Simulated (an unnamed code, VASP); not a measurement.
# K4Sn3Se8 (Ccce): VASP beside the unnamed code, part 2 of 2

Aim: how closely do two programs agree when they are given the same cell, functional and k mesh? The structure shown is the start of the unnamed-code relaxation below; VASP solves that cell, so the two are compared at the walk's first step.

VASP 6.6.1 and the unnamed code.

So far: The starting structure; the unnamed code: relaxation, PBEsol.

## Step 3: VASP: single point, PBEsol, start cell

Level of this step: PBEsol; plane waves and PAW (K_sv, Sn_d, Se) (VASP).

The same cell, functional, mesh and smearing now go to VASP, with its own data sets.

Lines of VASP's logs that name or quote its potential files are left out.

Contents of INCAR:

```
SYSTEM = K4Sn3Se8
PREC = Accurate
ENCUT = 400
EDIFF = 1E-06
NELM = 120
ISMEAR = -1
SIGMA = 0.01
LREAL = .FALSE.
ALGO = Normal
GGA = PS
NBANDS = 148
LORBIT = 11
LWAVE = .FALSE.
LCHARG = .FALSE.
ISIF = 2
LASPH = .TRUE.
GGA_COMPAT = .FALSE.
EFERMI = MIDGAP
KPAR = 4
```

Contents of POSCAR:

```
K4Sn3Se8
1.0
    4.1567030000    -13.9948900000      0.0000000000
    4.1567030000     13.9948900000      0.0000000000
    0.0000000000      0.0000000000      8.2839780000
K Sn Se
8 6 16
Direct
    0.1046525553      0.8953474447      0.0000000000
    0.8953474447      0.1046525553      0.0000000000
    0.3953474447      0.6046525553      0.5000000000
    0.6046525553      0.3953474447      0.5000000000
    0.7670396123      0.2329603877      0.0000000000
    0.2329603877      0.7670396123      0.0000000000
    0.7329603877      0.2670396123      0.5000000000
    0.2670396123      0.7329603877      0.5000000000
    0.6264084605      0.3735915395      0.0000000000
    0.3735915395      0.6264084605      0.0000000000
    0.8735915395      0.1264084605      0.5000000000
    0.1264084605      0.8735915395      0.5000000000
    0.5000000000      0.5000000000      0.0000000000
    0.0000000000      0.0000000000      0.5000000000
    0.7771730994      0.8988282892      0.6619583007
    0.8988282892      0.7771730994      0.3380416993
    0.2771730994      0.3988282892      0.8380416993
    0.1011717108      0.2228269006      0.3380416993
    0.3988282892      0.2771730994      0.1619583007
    0.6011717108      0.7228269006      0.1619583007
    0.9924958216      0.6461896341      0.6803919566
    0.0075041784      0.3538103659      0.6803919566
    0.6461896341      0.9924958216      0.3196080434
    0.3538103659      0.0075041784      0.3196080434
    0.5075041784      0.8538103659      0.8196080434
    0.4924958216      0.1461896341      0.8196080434
    0.8538103659      0.5075041784      0.1803919566
    0.1461896341      0.4924958216      0.1803919566
    0.7228269006      0.6011717108      0.8380416993
    0.2228269006      0.1011717108      0.6619583007
```

Contents of KPOINTS:

```
Automatic mesh
0
Gamma
4 4 4
0 0 0
```

The projector-augmented-wave data sets are K_sv, Sn_d and Se (PBE family, release 64).

Started as:

```
mpirun -np 4 vasp_std
```

Numbers of over 12 decimals in the logs are rounded to 6 here.

What it wrote:

```text
[banner, memory and clock lines left out]
running    4 mpi-ranks, on    1 nodes
 distrk:  each k-point on    1 cores,    4 groups
 distr:  one band on    1 cores,    1 groups

 POSCAR found type information on POSCAR K SnSe
 POSCAR found :  3 types and      30 ions
|                                                                             |
|               ----> ADVICE to this user running VASP <----                  |
|                                                                             |
|     You have a (more or less) 'large supercell' and for larger cells it     |
|     might be more efficient to use real-space projection operators.         |
|     Therefore, try LREAL= Auto in the INCAR file.                           |
|     Mind: For very accurate calculation, you might also keep the            |
|     reciprocal projection scheme (i.e. LREAL=.FALSE.).                      |
|                                                                             |

|                                                                             |
|               ----> ADVICE to this user running VASP <----                  |
|                                                                             |
|     You enforced a specific xc type in the INCAR file but a different       |
|     [... a line on the potential file left out ...]
|     I HOPE YOU KNOW WHAT YOU ARE DOING!                                     |
|                                                                             |

 LDA part: xc-table for (Slater+PW92), standard interpolation
 POSCAR, INCAR and KPOINTS ok, starting setup
 FFT: planning ... GRIDC
 FFT: planning ... GRID_SOFT
 FFT: planning ... GRID
 WAVECAR not read
 entering main loop
       N       E                     dE             d eps       ncg     rms          rms(c)
DAV:   1     0.231070165725E+04    0.23107E+04   -0.94763E+04  6360   0.144E+03
DAV:   2     0.243550906352E+03   -0.20672E+04   -0.20055E+04  6784   0.398E+02
DAV:   3    -0.992004962005E+02   -0.34275E+03   -0.33517E+03  7468   0.168E+02
DAV:   4    -0.122133591384E+03   -0.22933E+02   -0.22680E+02  7224   0.473E+01
DAV:   5    -0.123919757928E+03   -0.17862E+01   -0.17831E+01 11648   0.984E+00    0.158E+01
DAV:   6    -0.119466778901E+03    0.44530E+01   -0.80731E+00  8984   0.115E+01    0.104E+01
DAV:   7    -0.119228789487E+03    0.23799E+00   -0.61546E+00  8088   0.526E+00    0.391E+00
DAV:   8    -0.119159378250E+03    0.69411E-01   -0.81797E-01  7832   0.320E+00    0.140E+00
DAV:   9    -0.119171203555E+03   -0.11825E-01   -0.14441E-01  7920   0.102E+00    0.373E-01
DAV:  10    -0.119175552822E+03   -0.43493E-02   -0.14270E-02 11016   0.296E-01    0.238E-01
DAV:  11    -0.119179003378E+03   -0.34506E-02   -0.36718E-03  7800   0.127E-01    0.711E-02
DAV:  12    -0.119179609569E+03   -0.60619E-03   -0.53547E-04  7448   0.690E-02    0.407E-02
DAV:  13    -0.119179975680E+03   -0.36611E-03   -0.38027E-04  7048   0.423E-02    0.205E-02
DAV:  14    -0.119180061967E+03   -0.86286E-04   -0.57612E-05  7216   0.182E-02    0.133E-02
DAV:  15    -0.119180106338E+03   -0.44371E-04   -0.47971E-05  6368   0.121E-02    0.474E-03
DAV:  16    -0.119180112603E+03   -0.62650E-05   -0.80422E-06  6040   0.572E-03    0.228E-03
DAV:  17    -0.119180114035E+03   -0.14326E-05   -0.16107E-06  4776   0.293E-03    0.923E-04
DAV:  18    -0.119180114389E+03   -0.35369E-06   -0.55663E-07  4568   0.201E-03
   1 F= -.11918011E+03 E0= -.11918011E+03  d E =0.000000E+00
```

From OUTCAR (step 3):

```text
ion  position               nearest neighbor table
   1  0.105  0.895  0.000-   6 3.59
   2  0.895  0.105  0.000-   5 3.59
   3  0.395  0.605  0.500-   8 3.59
   4  0.605  0.395  0.500-   7 3.59
   5  0.767  0.233  0.000-   2 3.59
   6  0.233  0.767  0.000-   1 3.59
   7  0.733  0.267  0.500-   4 3.59
   8  0.267  0.733  0.500-   3 3.59
   9  0.626  0.374  0.000-  26 2.49  27 2.49  19 2.64  29 2.64  13 3.54
  10  0.374  0.626  0.000-  25 2.49  28 2.49  17 2.64  20 2.64  13 3.54
  11  0.874  0.126  0.500-  22 2.49  23 2.49  15 2.64  18 2.64  14 3.54
  12  0.126  0.874  0.500-  21 2.49  24 2.49  16 2.64  30 2.64  14 3.54
  13  0.500  0.500  0.000-  17 2.55  19 2.55  20 2.55  29 2.55   9 3.54  10 3.54
  14  0.000  0.000  0.500-  15 2.55  16 2.55  18 2.55  30 2.55  11 3.54  12 3.54
  15  0.777  0.899  0.662-  14 2.55  11 2.64
  16  0.899  0.777  0.338-  14 2.55  12 2.64
  17  0.277  0.399  0.838-  13 2.55  10 2.64
  18  0.101  0.223  0.338-  14 2.55  11 2.64
  19  0.399  0.277  0.162-  13 2.55   9 2.64
  20  0.601  0.723  0.162-  13 2.55  10 2.64
  21  0.992  0.646  0.680-  12 2.49
  22  0.008  0.354  0.680-  11 2.49
  23  0.646  0.992  0.320-  11 2.49
  24  0.354  0.008  0.320-  12 2.49
  25  0.508  0.854  0.820-  10 2.49
  26  0.492  0.146  0.820-   9 2.49
  27  0.854  0.508  0.180-   9 2.49
  28  0.146  0.492  0.180-  10 2.49
  29  0.723  0.601  0.838-  13 2.55   9 2.64
  30  0.223  0.101  0.662-  14 2.55  12 2.64

  LATTYP: Found a base centered orthorhombic cell.
 ALAT       =     8.3134060000
 B/A-ratio  =     3.3668246204
 C/A-ratio  =     0.9964601753

 Subroutine GETGRP returns: Found  8 space group operations
 (whereof  4 operations were pure point group operations)

The static configuration has the point symmetry D_2 .
 The point group associated with its full space group is D_2h.

 Found     21 irreducible k-points:

   k-points           NKPTS =     21   k-points in BZ     NKDIM =     21   number of bands    NBANDS=    148

   dimension x,y,z NGX =    96 NGY =   96 NGZ =   54
   dimension x,y,z NGXF=   192 NGYF=  192 NGZF=  108

   ENCUT  =  400.0 eV  29.40 Ry    5.42 a.u.  23.81 23.81 13.51*2*pi/ulx,y,z

   NELECT =     252.0000    total number of electrons

 k-points in reciprocal lattice and weights: Automatic mesh
   0.00000000  0.00000000  0.00000000       0.016
   0.25000000 -0.00000000  0.00000000       0.062
   0.50000000 -0.00000000  0.00000000       0.031
   0.25000000  0.25000000  0.00000000       0.031
   0.50000000  0.25000000  0.00000000       0.062
  -0.25000000  0.25000000  0.00000000       0.031
   0.50000000  0.50000000  0.00000000       0.016
   0.00000000  0.00000000  0.25000000       0.031
   0.25000000 -0.00000000  0.25000000       0.125
[...]
-0.25000000  0.25000000  0.50000000       0.031
   0.50000000  0.50000000  0.50000000       0.016

 average (electrostatic) potential at core
       1 -34.8932       2 -34.8932       3 -34.8932       4 -34.8932       5 -35.1296
       6 -35.1296       7 -35.1296       8 -35.1296       9-105.1466      10-105.1466
      11-105.1466      12-105.1466      13-105.2654      14-105.2654      15 -56.0237
      16 -56.0237      17 -56.0237      18 -56.0237      19 -56.0237      20 -56.0237
      21 -55.2747      22 -55.2747      23 -55.2747      24 -55.2747      25 -55.2747
      26 -55.2747      27 -55.2747      28 -55.2747      29 -56.0237      30 -56.0237

 E-fermi :   2.0018

 k-point     1 :       0.0000    0.0000    0.0000
  band No.  band energies     occupation
    ...
    122       1.1298      2.00000
    123       1.1513      2.00000
    124       1.2102      2.00000
    125       1.2122      2.00000
    126       1.2550      2.00000
    127       2.7405      0.00000
    128       3.1845      0.00000
    129       3.3078      0.00000
    130       3.3473      0.00000
    131       3.5557      0.00000
    ...

 k-point     2 :       0.2500   -0.0000    0.0000
  band No.  band energies     occupation
    ...
    122       1.0206      2.00000
    123       1.0733      2.00000
    124       1.0901      2.00000
    125       1.1158      2.00000
    126       1.1823      2.00000
    127       3.0241      0.00000
    128       3.2635      0.00000
    129       3.3064      0.00000
    130       3.4127      0.00000
    131       3.5583      0.00000
    ...

 k-point     3 :       0.5000   -0.0000    0.0000
  band No.  band energies     occupation
    ...
    122       0.8201      2.00000
    123       0.8843      2.00000
    124       0.8843      2.00000
    125       1.0816      2.00000
    126       1.0816      2.00000
    127       3.3049      0.00000
    128       3.3049      0.00000
    129       3.4104      0.00000
    130       3.4104      0.00000
    131       3.5157      0.00000
    ...

  Total       -2.3683343     -3.2114515     -2.3544640      0.0000000      0.0000000      0.0000000
  in kB       -3.9370068     -5.3385651     -3.9139496      0.0000000      0.0000000      0.0000000
  external PRESSURE =      -4.3965071 kB  Pullay stress =       0.0000000 kB

  energy-cutoff  :      400.00
  volume of cell :      963.80
      direct lattice vectors                 reciprocal lattice vectors
     4.156703000-13.994890000  0.000000000     0.120287641 -0.035727326  0.000000000
     4.156703000 13.994890000  0.000000000     0.120287641  0.035727326  0.000000000
     0.000000000  0.000000000  8.283978000     0.000000000  0.000000000  0.120714951

 POSITION                                       TOTAL-FORCE (eV/Angst)
 -----------------------------------------------------------------------------------
      4.15670     11.06569      0.00000         0.000000      0.024511      0.000000
      4.15670    -11.06569      0.00000         0.000000     -0.024511      0.000000
      4.15670      2.92920      4.14199         0.000000     -0.024511      0.000000
      4.15670     -2.92920      4.14199         0.000000      0.024511      0.000000
      4.15670     -7.47438      0.00000         0.000000      0.019222      0.000000
      4.15670      7.47438      0.00000         0.000000     -0.019222      0.000000
      4.15670     -6.52051      4.14199         0.000000     -0.019222      0.000000
      4.15670      6.52051      4.14199         0.000000      0.019222      0.000000
      4.15670     -3.53814      0.00000         0.000000      0.130001      0.000000
      4.15670      3.53814      0.00000         0.000000     -0.130001      0.000000
      4.15670    -10.45675      4.14199         0.000000     -0.130001      0.000000
      4.15670     10.45675      4.14199         0.000000      0.130001      0.000000
      4.15670      0.00000      0.00000         0.000000      0.000000      0.000000
      0.00000      0.00000      4.14199         0.000000      0.000000      0.000000
      6.96664      1.70255      5.48365        -0.073480      0.100111      0.073629
      6.96664     -1.70255      2.80033        -0.073480     -0.100111     -0.073629
      2.80994      1.70255      6.94232        -0.073480      0.100111     -0.073629
      1.34677      1.70255      2.80033         0.073480      0.100111     -0.073629
      2.80994     -1.70255      1.34166        -0.073480     -0.100111      0.073629
      5.50347      1.70255      1.34166         0.073480      0.100111      0.073629
      6.81153     -4.84652      5.63635        -0.083588     -0.007993      0.088516
      1.50188      4.84652      5.63635         0.083588      0.007993      0.088516
      6.81153      4.84652      2.64763        -0.083588      0.007993     -0.088516
      1.50188     -4.84652      2.64763         0.083588     -0.007993     -0.088516
      5.65858      4.84652      6.78962         0.083588      0.007993     -0.088516
      2.65483     -4.84652      6.78962        -0.083588     -0.007993     -0.088516
      5.65858     -4.84652      1.49436         0.083588     -0.007993      0.088516
      2.65483      4.84652      1.49436        -0.083588      0.007993      0.088516
      5.50347     -1.70255      6.94232         0.073480     -0.100111     -0.073629
      1.34677     -1.70255      5.48365         0.073480     -0.100111      0.073629
 -----------------------------------------------------------------------------------
    total drift:                                0.000000      0.000000     -0.000000

  FREE ENERGIE OF THE ION-ELECTRON SYSTEM (eV)
  ---------------------------------------------------
  free  energy   TOTEN  =      -119.1801143891 eV

  energy  without entropy=     -119.1801143891  energy(sigma->0) =     -119.18011439

 total charge
# of ion       s       p       d       tot
------------------------------------------
    1        1.957   5.562   0.028   7.547
    2        1.957   5.562   0.028   7.547
    3        1.957   5.562   0.028   7.547
    4        1.957   5.562   0.028   7.547
    5        1.958   5.561   0.026   7.546
    6        1.958   5.561   0.026   7.546
    7        1.958   5.561   0.026   7.546
    8        1.958   5.561   0.026   7.546
    9        1.099   1.085  10.081  12.266
   10        1.099   1.085  10.081  12.266
   11        1.099   1.085  10.081  12.266
   12        1.099   1.085  10.081  12.266
   13        1.111   1.116  10.076  12.303
   14        1.111   1.116  10.076  12.303
   15        1.476   2.323   0.024   3.824
   16        1.476   2.323   0.024   3.824
   17        1.476   2.323   0.024   3.824
   18        1.476   2.323   0.024   3.824
   19        1.476   2.323   0.024   3.824
   20        1.476   2.323   0.024   3.824
   21        1.461   2.351   0.014   3.826
   22        1.461   2.351   0.014   3.826
   23        1.461   2.351   0.014   3.826
   24        1.461   2.351   0.014   3.826
   25        1.461   2.351   0.014   3.826
   26        1.461   2.351   0.014   3.826
   27        1.461   2.351   0.014   3.826
   28        1.461   2.351   0.014   3.826
   29        1.476   2.323   0.024   3.824
   30        1.476   2.323   0.024   3.824
--------------------------------------------------
tot         45.780  88.461  60.999 195.241

[... 3 further parts left out ...]
```

The run ends at a pressure of -0.44 GPa, with forces up to 0.14 eV/Å.

## Step 4: Differences

Known differences besides the potentials themselves: the data sets hold 412 valence electrons in the unnamed code (on its default PAW (the set named soft_2) files) and 252 in VASP; the cutoff is 420 eV in the unnamed code and 400 eV in VASP; the unnamed code makes its cores anew for this functional, VASP keeps those of its PBE data sets. Total energies have different zeros and are not compared.

Forces on 7 of the 30 atoms, those with the largest forces and the largest differences (eV/Å; atoms numbered as in POSCAR):

| atom | unnamed code x, y, z | VASP x, y, z |
| --- | --- | --- |
| Se15 | -0.061, 0.102, 0.061 | -0.073, 0.100, 0.074 |
| Se16 | -0.061, -0.102, -0.061 | -0.073, -0.100, -0.074 |
| Se18 | 0.061, 0.102, -0.061 | 0.073, 0.100, -0.074 |
| Se19 | -0.061, -0.102, 0.061 | -0.073, -0.100, 0.074 |
| Se20 | 0.061, 0.102, 0.061 | 0.073, 0.100, 0.074 |
| Se29 | 0.061, -0.102, -0.061 | 0.073, -0.100, -0.074 |
| Se30 | 0.061, -0.102, 0.061 | 0.073, -0.100, 0.074 |

The forces differ by 6.6 meV/Å r.m.s., which is 10.5 % of the r.m.s. force of 0.063 eV/Å (both taken over all components).

## Step 5: Results

```json
{
 "r.m.s. force difference (single point, PBEsol, start cell)": "6.6 meV/Å"
}
```

**Reading.** The r.m.s. force difference is 6.6 meV/Å (single point, PBEsol, start cell), within the 12 meV/Å picked in this series as the mark of a large difference. The data sets hold unlike numbers of valence electrons (412 in the unnamed code and 252 in VASP), so part of the differences may come from the potentials. How closely two codes agree says nothing of how well the functional describes the real material.

[Lines on the potential files, build, host, timing and source positions are cut from VASP's logs without a mark.]

[Logs are printed without paths, hosts, clocks, repeated set-up lines and the standing remarks that a program may print on its own settings, such as how far it seeks lower states.]

[Hosts, paths, dates, database ids (printed as entryN), source tags and the programs' standing remarks are cut or masked in the printed files.]

[VASP runs that did not converge can be left out without a line of their own.]
